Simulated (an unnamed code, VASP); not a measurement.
# WS2 (Tungstenite) in two plane-wave programs, part 2 of 2

Wanted: the spread between two codes on one cell, functional and k mesh. The cell is taken from a series of runs on this material, whose earlier steps may have relaxed, scaled, displaced or heated it; both programs get it as it stands.

VASP 6.6.1 and the unnamed code.

So far: Set-up; the unnamed code: single point, HSE06.

**3. VASP: single point, HSE06**

Level of this step: HSE06, no spin polarisation; plane waves and PAW (W, S) (VASP).

The same cell, functional and mesh now go to VASP, with its own data sets.

Lines of VASP's logs that name or quote its potential files are left out.

The run reads the wave functions of an earlier VASP run, which isn't shown here.

Input file INCAR:

```
SYSTEM = WS2
PREC = Accurate
ENCUT = 400
EDIFF = 1E-06
NELM = 100
ISMEAR = 0
SIGMA = 0.01
LREAL = .FALSE.
ALGO = Normal
LHFCALC = .TRUE.
AEXX = 0.25
GGA = PE
HFSCREEN = 0.208
LASPH = .TRUE.
NBANDS = 24
PRECFOCK = Fast
LORBIT = 11
LWAVE = .FALSE.
LCHARG = .FALSE.
KPAR = 8
ISIF = 2
```

Input file POSCAR:

```
WS2
1.0
    3.1689660000      0.0000000000      0.0000000000
   -1.5844830000      2.7444050597      0.0000000000
    0.0000000000      0.0000000000     12.3230000000
W S
2 4
Direct
    0.3333333333      0.6666666667      0.2500000000
    0.6666666667      0.3333333333      0.7500000000
    0.3333333333      0.6666666667      0.6224990731
    0.6666666667      0.3333333333      0.1224990731
    0.3333333333      0.6666666667      0.8775009269
    0.6666666667      0.3333333333      0.3775009269
```

Input file KPOINTS:

```
Automatic mesh
0
Gamma
6 6 2
0 0 0
```

The projector-augmented-wave data sets are W and S (PBE family, release 64).

The run is started by

```sh
$ mpirun -np 8 vasp_std
```

Numbers of over 12 decimals in the logs are rounded to 6 here.

The program printed:

```text
[banner, memory and clock lines left out]
running    8 mpi-ranks, on    1 nodes
 distrk:  each k-point on    1 cores,    8 groups
 distr:  one band on    1 cores,    1 groups

 POSCAR found type information on POSCAR W S
 POSCAR found :  2 types and       6 ions
|                                                                             |
|           W    W    AA    RRRRR   N    N  II  N    N   GGGG   !!!           |
|           W    W   A  A   R    R  NN   N  II  NN   N  G    G  !!!           |
|           W    W  A    A  R    R  N N  N  II  N N  N  G       !!!           |
|           W WW W  AAAAAA  RRRRR   N  N N  II  N  N N  G  GGG   !            |
|           WW  WW  A    A  R   R   N   NN  II  N   NN  G    G                |
|           W    W  A    A  R    R  N    N  II  N    N   GGGG   !!!           |
|                                                                             |
|     For optimal performance we recommend to set                             |
|       NCORE = 2 up to number-of-cores-per-socket                            |
|     NCORE specifies how many cores store one orbital (NPAR=cpu/NCORE).      |
|     This setting can greatly improve the performance of VASP for DFT.       |
|     The default, NCORE=1 might be grossly inefficient on modern             |
|     multi-core architectures or massively parallel machines. Do your        |
|     Unfortunately you need to use the default for GW and RPA                |
|     calculations (for HF NCORE is supported but not extensively tested      |
|     yet).                                                                   |
|                                                                             |

 LDA part: xc-table for (Slater+PW92), standard interpolation
 found WAVECAR, reading the header
 POSCAR, INCAR and KPOINTS ok, starting setup
 FFT: planning ... GRIDC
 FFT: planning ... GRID_SOFT
 FFT: planning ... GRID
 reading WAVECAR
 the WAVECAR file was read successfully
 initial charge from wavefunction
 entering main loop
       N       E                     dE             d eps       ncg     rms          rms(c)
DAV:   1    -0.563768213810E+02   -0.56377E+02   -0.18622E+00   688   0.145E+01    0.124E+01
DAV:   2    -0.563722828329E+02    0.45385E-02   -0.62025E-02   776   0.139E+00    0.723E+00
DAV:   3    -0.563707344362E+02    0.15484E-02   -0.14926E-02   864   0.654E-01    0.421E+00
DAV:   4    -0.563694608484E+02    0.12736E-02   -0.18634E-03   816   0.267E-01    0.254E+00
DAV:   5    -0.563692910791E+02    0.16977E-03   -0.13571E-03   848   0.179E-01    0.150E+00
DAV:   6    -0.563692576714E+02    0.33408E-04   -0.17443E-04   816   0.924E-02    0.843E-01
DAV:   7    -0.563692485049E+02    0.91664E-05   -0.54639E-05   912   0.420E-02    0.490E-01
DAV:   8    -0.563692472151E+02    0.12899E-05   -0.79587E-06   832   0.163E-02    0.295E-01
DAV:   9    -0.563692479341E+02   -0.71903E-06   -0.31403E-06   696   0.936E-03
   1 F= -.56369248E+02 E0= -.56369248E+02  d E =-.494475E-54
```

OUTCAR, selected parts (step 3):

```text
ion  position               nearest neighbor table
   1  0.333  0.667  0.250-   4 2.41   6 2.41   4 2.41   6 2.41   4 2.41   6 2.41
   2  0.667  0.333  0.750-   3 2.41   5 2.41   3 2.41   5 2.41   3 2.41   5 2.41
   3  0.333  0.667  0.622-   2 2.41   2 2.41   2 2.41
   4  0.667  0.333  0.122-   1 2.41   1 2.41   1 2.41
   5  0.333  0.667  0.878-   2 2.41   2 2.41   2 2.41
   6  0.667  0.333  0.378-   1 2.41   1 2.41   1 2.41

  LATTYP: Found a hexagonal cell.
 ALAT       =     3.1689660000
 C/A-ratio  =     3.8886501149

 Subroutine GETGRP returns: Found 24 space group operations
 (whereof 12 operations were pure point group operations)

The static configuration has the point symmetry D_3d.
 The point group associated with its full space group is D_6h.

 Found     14 irreducible k-points:

   k-points           NKPTS =     14   k-points in BZ     NKDIM =     72   number of bands    NBANDS=     24

   dimension x,y,z NGX =    24 NGY =   24 NGZ =   80
   dimension x,y,z NGXF=    48 NGYF=   48 NGZF=  160

   ENCUT  =  400.0 eV  29.40 Ry    5.42 a.u.   5.17  5.17 20.10*2*pi/ulx,y,z

   NELECT =      36.0000    total number of electrons

 k-points in reciprocal lattice and weights: Automatic mesh
   0.00000000  0.00000000  0.00000000       0.014
   0.16666667  0.00000000  0.00000000       0.083
   0.33333333  0.00000000  0.00000000       0.083
   0.50000000  0.00000000  0.00000000       0.042
   0.16666667  0.16666667  0.00000000       0.083
   0.33333333  0.16666667  0.00000000       0.167
   0.33333333  0.33333333  0.00000000       0.028
   0.00000000  0.00000000  0.50000000       0.014
   0.16666667  0.00000000  0.50000000       0.083
[...]
0.33333333  0.16666667  0.50000000       0.167
   0.33333333  0.33333333  0.50000000       0.028

  exchange ACFDT corr.  =         0.00000000  see jH, gK, PRB 81, 115126

 average (electrostatic) potential at core
       1 -35.9370       2 -35.9370       3 -82.3136       4 -82.3136       5 -82.3136
       6 -82.3136

 E-fermi :   6.0240

 k-point     1 :       0.0000    0.0000    0.0000
  band No.  band energies     occupation
    ...
     14       3.4961      2.00000
     15       3.4961      2.00000
     16       4.1927      2.00000
     17       4.6393      2.00000
     18       5.9165      2.00000
     19       8.9069      0.00000
     20       8.9071      0.00000
     21       8.9131      0.00000
     22       8.9135      0.00000
     23       8.9223      0.00000
    ...

 k-point     2 :       0.1667    0.0000    0.0000
  band No.  band energies     occupation
    ...
     14       2.8210      2.00000
     15       3.3026      2.00000
     16       4.2078      2.00000
     17       4.5568      2.00000
     18       4.9974      2.00000
     19       8.0948      0.00000
     20       8.5205      0.00000
     21       8.7583      0.00000
     22       8.7865      0.00000
     23       8.7954      0.00000
    ...

 k-point     3 :       0.3333    0.0000    0.0000
  band No.  band energies     occupation
    ...
     14       3.2981      2.00000
     15       3.3365      2.00000
     16       3.4778      2.00000
     17       3.6963      2.00000
     18       3.9884      2.00000
     19       8.1731      0.00000
     20       8.4042      0.00000
     21       8.5857      0.00000
     22       8.9883      0.00000
     23       9.4521      0.00000
    ...

  Total       -2.4641396     -2.4641396     -2.1588660      0.0000000     -0.0000000     -0.0000000
  in kB      -36.8377964    -36.8377964    -32.2740915      0.0000000     -0.0000000     -0.0000000
  external PRESSURE =     -35.3165615 kB  Pullay stress =       0.0000000 kB

  energy-cutoff  :      400.00
  volume of cell :      107.17
      direct lattice vectors                 reciprocal lattice vectors
     3.168966000  0.000000000  0.000000000     0.315560344  0.182188849  0.000000000
    -1.584483000  2.744405060  0.000000000     0.000000000  0.364377699  0.000000000
     0.000000000  0.000000000 12.323000000     0.000000000  0.000000000  0.081149071

 POSITION                                       TOTAL-FORCE (eV/Angst)
 -----------------------------------------------------------------------------------
     -0.00000      1.82960      3.08075        -0.000000     -0.000000      0.000000
      1.58448      0.91480      9.24225         0.000000      0.000000     -0.000000
     -0.00000      1.82960      7.67106        -0.000000      0.000000      0.667605
      1.58448      0.91480      1.50956         0.000000     -0.000000      0.667605
     -0.00000      1.82960     10.81344        -0.000000      0.000000     -0.667605
      1.58448      0.91480      4.65194         0.000000     -0.000000     -0.667605
 -----------------------------------------------------------------------------------
    total drift:                               -0.000011     -0.000017      0.000009

  FREE ENERGIE OF THE ION-ELECTRON SYSTEM (eV)
  ---------------------------------------------------
  free  energy   TOTEN  =       -56.3692479341 eV

  energy  without entropy=      -56.3692479341  energy(sigma->0) =      -56.36924793

 total charge
# of ion       s       p       d       tot
------------------------------------------
    1        0.651   0.732   4.447   5.829
    2        0.651   0.732   4.447   5.829
    3        1.356   2.364   0.000   3.720
    4        1.356   2.364   0.000   3.720
    5        1.356   2.364   0.000   3.720
    6        1.356   2.364   0.000   3.720
--------------------------------------------------
tot          6.724  10.922   8.893  26.539

[... 3 further parts left out ...]
```

This run has no spin polarisation, so a moment on W, if there is one, isn't seen. The gap is read on the k-mesh alone, so it is an upper bound where the band edges lie off the mesh. The PAW data sets were made with PBE, which is usual practice but a small mismatch for other functionals. The data set W keeps the semicore shell frozen, which is cheaper and a little less accurate.

**4. Comparison**

Known differences besides the potentials themselves: exact exchange at q = 0 is treated differently, which shows on coarse meshes; VASP keeps PBE cores, the unnamed code makes them for the functional; fixed occupations in the unnamed code, narrow Gaussian smearing in VASP; the data sets hold 52 valence electrons in the unnamed code (on its PAW soft_1 files) and 36 in VASP; the cutoff is 420 eV in the unnamed code and 400 eV in VASP; VASP takes a coarser grid for exact exchange (PRECFOCK = Fast). Total energies have different zeros and are not compared.

Both answers:

```tsv
quantity	unnamed code	VASP	difference
gap on the k mesh (eV)	1.493	1.531	-0.038
```

A gap on the mesh is an upper bound, since the band edges may lie between its points; neither run holds spin-orbit coupling, which can move the band edges of a compound of W.

**5. Summary of results**

```yaml
difference_in_gap_on_the_k_mesh_single_point_hse06: -0.038 eV
```

What this shows: The difference in gap on the k mesh is -0.038 eV (single point, HSE06), within the 0.08 eV picked in this series as the mark of a large difference. The data sets hold unlike numbers of valence electrons (52 in the unnamed code and 36 in VASP), so part of the differences may come from the potentials. How closely two codes agree says nothing of how well the functional describes the real material.

[Lines on the potential files, build, host, timing and source positions are cut from VASP's logs without a mark.]

[Logs are printed without paths, hosts, clocks, repeated set-up lines and the standing remarks that a program may print on its own settings, such as how far it seeks lower states.]

[Hosts, paths, dates, database ids (printed as entryN), source tags and the programs' standing remarks are cut or masked in the printed files.]

[VASP runs that did not converge can be left out without a line of their own.]
